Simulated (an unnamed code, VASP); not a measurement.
# Cross-check of HfO2 between VASP and the unnamed code, part 2 of 2

Aim: how closely do two programs agree when they are given the same cell, functional and k mesh? The structure shown is the end of the unnamed-code relaxation below.

VASP 6.6.1 and the unnamed code.

So far: Set-up; the unnamed code: relaxation, PBEsol.

**3. VASP: single point, PBEsol**

Level of this step: PBEsol; plane waves and PAW (Hf_pv, O) (VASP).

The same cell, functional, mesh and smearing now go to VASP, with its own data sets.

Lines of VASP's logs that name or quote its potential files are left out.

INCAR

```
SYSTEM = HfO2
PREC = Accurate
ENCUT = 600
EDIFF = 1E-06
NELM = 120
ISMEAR = -1
SIGMA = 0.02
LREAL = .FALSE.
ALGO = Normal
GGA = PS
NBANDS = 56
LASPH = .TRUE.
LORBIT = 11
LWAVE = .FALSE.
LCHARG = .FALSE.
ISIF = 2
GGA_COMPAT = .FALSE.
EFERMI = MIDGAP
KPAR = 2
```

POSCAR

```
HfO2
1.0
    4.8723283060      0.0000000000      0.1417722839
    0.0000000000      5.1561307329      0.0000000000
   -0.6731127228      0.0000000000      4.8470265178
Hf O
4 8
Direct
    0.2751705003      0.0378811370      0.2165648629
    0.7248294997      0.5378811370      0.2834351371
    0.7248294997      0.9621188630      0.7834351371
    0.2751705003      0.4621188630      0.7165648629
    0.4413872747      0.7621795824      0.4925228047
    0.5586127253      0.2621795824      0.0074771953
    0.5586127253      0.2378204176      0.5074771953
    0.4413872747      0.7378204176      0.9925228047
    0.1023255064      0.3890332499      0.2923876146
    0.8976744936      0.8890332499      0.2076123854
    0.8976744936      0.6109667501      0.7076123854
    0.1023255064      0.1109667501      0.7923876146
```

KPOINTS

```
Automatic mesh
0
Gamma
6 6 6
0 0 0
```

The projector-augmented-wave data sets are Hf_pv and O (PBE family, release 64).

On the command line:

```bash
mpirun -np 2 vasp_std
```

Numbers of over 12 decimals in the logs are rounded to 6 here.

Output:

```text
[banner, memory and clock lines left out]
running    2 mpi-ranks, on    1 nodes
 distrk:  each k-point on    1 cores,    2 groups
 distr:  one band on    1 cores,    1 groups

 POSCAR found type information on POSCAR HfO
 POSCAR found :  2 types and      12 ions
|                                                                             |
|               ----> ADVICE to this user running VASP <----                  |
|                                                                             |
|     You enforced a specific xc type in the INCAR file but a different       |
|     [... a line on the potential file left out ...]
|     I HOPE YOU KNOW WHAT YOU ARE DOING!                                     |
|                                                                             |

 LDA part: xc-table for (Slater+PW92), standard interpolation
 POSCAR, INCAR and KPOINTS ok, starting setup
 FFT: planning ... GRIDC
 FFT: planning ... GRID_SOFT
 FFT: planning ... GRID
 WAVECAR not read
 entering main loop
       N       E                     dE             d eps       ncg     rms          rms(c)
DAV:   1     0.609890338196E+03    0.60989E+03   -0.55139E+04  8960   0.178E+03
DAV:   2    -0.109215550476E+03   -0.71911E+03   -0.69734E+03 11328   0.440E+02
DAV:   3    -0.145062800872E+03   -0.35847E+02   -0.35696E+02 10440   0.882E+01
DAV:   4    -0.145510741064E+03   -0.44794E+00   -0.44723E+00 11232   0.106E+01
DAV:   5    -0.145516762210E+03   -0.60211E-02   -0.60195E-02 10752   0.115E+00    0.127E+02
DAV:   6    -0.126993944759E+03    0.18523E+02   -0.89740E+01 10120   0.395E+01    0.101E+02
DAV:   7    -0.126688191810E+03    0.30575E+00   -0.50439E+00 11000   0.110E+01    0.460E+01
DAV:   8    -0.126670854140E+03    0.17338E-01   -0.21963E-01 10664   0.261E+00    0.657E+00
DAV:   9    -0.126647959980E+03    0.22894E-01   -0.86888E-02 10224   0.151E+00    0.403E+00
DAV:  10    -0.126646842436E+03    0.11175E-02   -0.13528E-02 11016   0.575E-01    0.603E-01
DAV:  11    -0.126646744299E+03    0.98137E-04   -0.17122E-03 10704   0.199E-01    0.979E-02
DAV:  12    -0.126646755294E+03   -0.10994E-04   -0.63731E-05 10984   0.410E-02    0.282E-02
DAV:  13    -0.126646756291E+03   -0.99753E-06   -0.75886E-06 10728   0.161E-02
   1 F= -.12664676E+03 E0= -.12664676E+03  d E =0.000000E+00
```

Parts of OUTCAR (step 3):

```text
ion  position               nearest neighbor table
   1  0.275  0.038  0.217-  10 1.99   9 2.05   5 2.06   8 2.11   7 2.14   6 2.14  12 2.19   3 3.23
                             3 3.26   4 3.28   4 3.28   3 3.37   2 3.38   2 3.38   2 3.76   2 3.76
   2  0.725  0.538  0.283-   9 1.99  10 2.05   6 2.06   7 2.11   8 2.14   5 2.14  11 2.19   4 3.23
                             4 3.26   3 3.28   3 3.28   4 3.37   1 3.38   1 3.38   1 3.76   1 3.76
   3  0.725  0.962  0.783-  12 1.99  11 2.05   7 2.06   6 2.11   5 2.14   8 2.14  10 2.19   1 3.23
                             1 3.26   2 3.28   2 3.28   1 3.37   4 3.38   4 3.38   4 3.76   4 3.76
   4  0.275  0.462  0.717-  11 1.99  12 2.05   8 2.06   5 2.11   6 2.14   7 2.14   9 2.19   2 3.23
                             2 3.26   1 3.28   1 3.28   2 3.37   3 3.38   3 3.38   3 3.76   3 3.76
   5  0.441  0.762  0.493-   1 2.06   4 2.11   3 2.14   2 2.14
   6  0.559  0.262  0.007-   2 2.06   3 2.11   4 2.14   1 2.14
   7  0.559  0.238  0.507-   3 2.06   2 2.11   1 2.14   4 2.14
   8  0.441  0.738  0.993-   4 2.06   1 2.11   2 2.14   3 2.14
   9  0.102  0.389  0.292-   2 1.99   1 2.05   4 2.19
  10  0.898  0.889  0.208-   1 1.99   2 2.05   3 2.19
  11  0.898  0.611  0.708-   4 1.99   3 2.05   2 2.19
  12  0.102  0.111  0.792-   3 1.99   4 2.05   1 2.19

  LATTYP: Found a simple monoclinic cell.
 ALAT       =     4.8743904749
 B/A-ratio  =     1.0578001002
 C/A-ratio  =     1.0039288729
 COS(beta)  =    -0.1086843900

 Subroutine GETGRP returns: Found  4 space group operations
 (whereof  2 operations were pure point group operations)

The static configuration has the point symmetry S_2 .
 The point group associated with its full space group is C_2h.

 Found     80 irreducible k-points:

   k-points           NKPTS =     80   k-points in BZ     NKDIM =     80   number of bands    NBANDS=     56

   dimension x,y,z NGX =    40 NGY =   42 NGZ =   40
   dimension x,y,z NGXF=    80 NGYF=   84 NGZF=   80

   ENCUT  =  600.0 eV  44.10 Ry    6.64 a.u.   9.74 10.30  9.77*2*pi/ulx,y,z

   NELECT =      88.0000    total number of electrons

 k-points in reciprocal lattice and weights: Automatic mesh
   0.00000000  0.00000000  0.00000000       0.005
   0.16666667  0.00000000  0.00000000       0.009
   0.33333333  0.00000000 -0.00000000       0.009
   0.50000000  0.00000000  0.00000000       0.005
   0.00000000  0.16666667  0.00000000       0.009
   0.16666667  0.16666667  0.00000000       0.019
   0.33333333  0.16666667 -0.00000000       0.019
   0.50000000  0.16666667  0.00000000       0.009
   0.00000000  0.33333333  0.00000000       0.009
[...]
0.33333333  0.50000000  0.50000000       0.009
   0.50000000  0.50000000  0.50000000       0.005

 average (electrostatic) potential at core
       1 -36.0727       2 -36.0727       3 -36.0727       4 -36.0727       5 -69.6939
       6 -69.6939       7 -69.6939       8 -69.6939       9 -69.2341      10 -69.2341
      11 -69.2341      12 -69.2341

 E-fermi :   6.1602

 k-point     1 :       0.0000    0.0000    0.0000
  band No.  band energies     occupation
    ...
     40       3.0756      2.00000
     41       3.4401      2.00000
     42       3.4405      2.00000
     43       3.6962      2.00000
     44       3.8327      2.00000
     45       8.4876      0.00000
     46       9.6314      0.00000
     47       9.7992      0.00000
     48       9.7995      0.00000
     49      10.2693      0.00000
    ...

 k-point     2 :       0.1667    0.0000    0.0000
  band No.  band energies     occupation
    ...
     40       3.0678      2.00000
     41       3.1618      2.00000
     42       3.4672      2.00000
     43       3.6022      2.00000
     44       3.7259      2.00000
     45       8.6275      0.00000
     46       9.4327      0.00000
     47       9.5573      0.00000
     48       9.7851      0.00000
     49      10.2140      0.00000
    ...

 k-point     3 :       0.3333    0.0000   -0.0000
  band No.  band energies     occupation
    ...
     40       3.1197      2.00000
     41       3.2477      2.00000
     42       3.3143      2.00000
     43       3.6339      2.00000
     44       3.7695      2.00000
     45       8.8478      0.00000
     46       9.0161      0.00000
     47       9.6118      0.00000
     48       9.6151      0.00000
     49      10.1490      0.00000
    ...

  Total       12.4303900     12.1049653     12.4459162      0.0000000      0.0000000     -0.1445746
  in kB      162.8951365    158.6305789    163.0985998      0.0000000      0.0000000     -1.8945909
  external PRESSURE =     161.5414384 kB  Pullay stress =       0.0000000 kB

  energy-cutoff  :      600.00
  volume of cell :      122.26
      direct lattice vectors                 reciprocal lattice vectors
     4.872328306  0.000000000  0.141772284     0.204414687  0.000000000  0.028387327
     0.000000000  5.156130733  0.000000000     0.000000000  0.193943880  0.000000000
    -0.673112723  0.000000000  4.847026518    -0.005978993  0.000000000  0.205481744

 POSITION                                       TOTAL-FORCE (eV/Angst)
 -----------------------------------------------------------------------------------
      1.19495      0.19532      1.08871         0.043612      0.028330     -0.042627
      3.34082      2.77339      1.47658        -0.043612      0.028330      0.042627
      3.00427      4.96081      3.90009        -0.043612     -0.028330      0.042627
      0.85839      2.38275      3.51222         0.043612     -0.028330     -0.042627
      1.81906      3.92990      2.44985         0.047616     -0.011512      0.007643
      2.71671      1.35183      0.11544        -0.047616     -0.011512     -0.007643
      2.38016      1.22623      2.53895        -0.047616      0.011512     -0.007643
      1.48250      3.80430      4.87336         0.047616      0.011512      0.007643
      0.30175      2.00591      1.43172        -0.035923     -0.061944      0.067362
      4.23402      4.58397      1.13357         0.035923     -0.061944     -0.067362
      3.89746      3.15022      3.55708         0.035923      0.061944     -0.067362
     -0.03480      0.57216      3.85523        -0.035923      0.061944      0.067362
 -----------------------------------------------------------------------------------
    total drift:                                0.000000     -0.000000      0.000000

  FREE ENERGIE OF THE ION-ELECTRON SYSTEM (eV)
  ---------------------------------------------------
  free  energy   TOTEN  =      -126.6467562913 eV

  energy  without entropy=     -126.6467562913  energy(sigma->0) =     -126.64675629

 total charge
# of ion       s       p       d       tot
------------------------------------------
    1        0.337   6.738   1.633   8.708
    2        0.337   6.738   1.633   8.708
    3        0.337   6.738   1.633   8.708
    4        0.337   6.738   1.633   8.708
    5        1.556   3.593   0.000   5.148
    6        1.556   3.593   0.000   5.148
    7        1.556   3.593   0.000   5.148
    8        1.556   3.593   0.000   5.148
    9        1.557   3.551   0.000   5.108
   10        1.557   3.551   0.000   5.108
   11        1.557   3.551   0.000   5.108
   12        1.557   3.551   0.000   5.108
--------------------------------------------------
tot         13.800  55.524   6.530  75.855

[... 3 further parts left out ...]
```

The gap is read on the k-mesh alone, so it is an upper bound where the band edges lie off the mesh. Harder data sets than Hf_pv exist (the GW ones), and pressures, volumes and forces can shift noticeably with them. The PAW data sets were made with PBE, which is usual practice but a small mismatch for other functionals.

**4. Side by side**

Known differences besides the potentials themselves: the data sets hold 152 valence electrons in the unnamed code (on its PAW soft_1 files) and 88 in VASP; the unnamed code makes its cores anew for this functional, VASP keeps those of its PBE data sets; the unnamed code's pressure holds a Pulay correction, VASP's none. Total energies have different zeros and are not compared.

The two programs side by side:

| quantity | unnamed code | VASP | difference |
| --- | --- | --- | --- |
| pressure (GPa) | 20.01 | 16.15 | +3.86 |
| gap on the k mesh (eV) | 4.672 | 4.655 | +0.017 |

Forces on 7 of the 12 atoms, those with the largest forces and the largest differences (eV/Å; atoms numbered as in POSCAR):

| atom | unnamed code x, y, z | VASP x, y, z |
| --- | --- | --- |
| Hf1 | 0.005, -0.003, 0.002 | 0.044, 0.028, -0.043 |
| Hf2 | -0.005, -0.003, -0.002 | -0.044, 0.028, 0.043 |
| Hf3 | -0.005, 0.003, -0.002 | -0.044, -0.028, 0.043 |
| O9 | 0.000, 0.001, 0.000 | -0.036, -0.062, 0.067 |
| O10 | 0.000, 0.001, 0.000 | 0.036, -0.062, -0.067 |
| O11 | 0.000, -0.001, 0.000 | 0.036, 0.062, -0.067 |
| O12 | 0.000, -0.001, 0.000 | -0.036, 0.062, 0.067 |

The forces differ by 43 meV/Å r.m.s., where the r.m.s. force is 0.002 eV/Å in the unnamed code and 0.043 eV/Å in VASP: the atoms lie near their places of rest in the unnamed code, so a percentage would say little (all taken over all components). A gap on the mesh is an upper bound, since the band edges may lie between its points; neither run holds spin-orbit coupling, which can move the band edges of a compound of Hf.

**5. Outcome**

- r.m.s. force difference (single point, PBEsol): 43 meV/Å
- difference in pressure (single point, PBEsol): 3.9 GPa

The difference in pressure is 3.9 GPa (single point, PBEsol), beyond the 1 GPa picked in this series as the mark of a large difference. The data sets hold unlike numbers of valence electrons (152 in the unnamed code and 88 in VASP), so part of the differences may come from the potentials. By the marks of this series, far apart in the single point, PBEsol pair: the r.m.s. force difference, 43 meV/Å and the difference in pressure, 3.9 GPa. What causes the difference of the single point, PBEsol pair stays open here. Such differences can come from data sets, numerical settings and the points named under the comparisons, not from the functional's error against experiment.

[Lines on the potential files, build, host, timing and source positions are cut from VASP's logs without a mark.]

[Logs are printed without paths, hosts, clocks, repeated set-up lines and the standing remarks that a program may print on its own settings, such as how far it seeks lower states.]

[Hosts, paths, dates, database ids (printed as entryN), source tags and the programs' standing remarks are cut or masked in the printed files.]

[VASP runs that did not converge can be left out without a line of their own.]
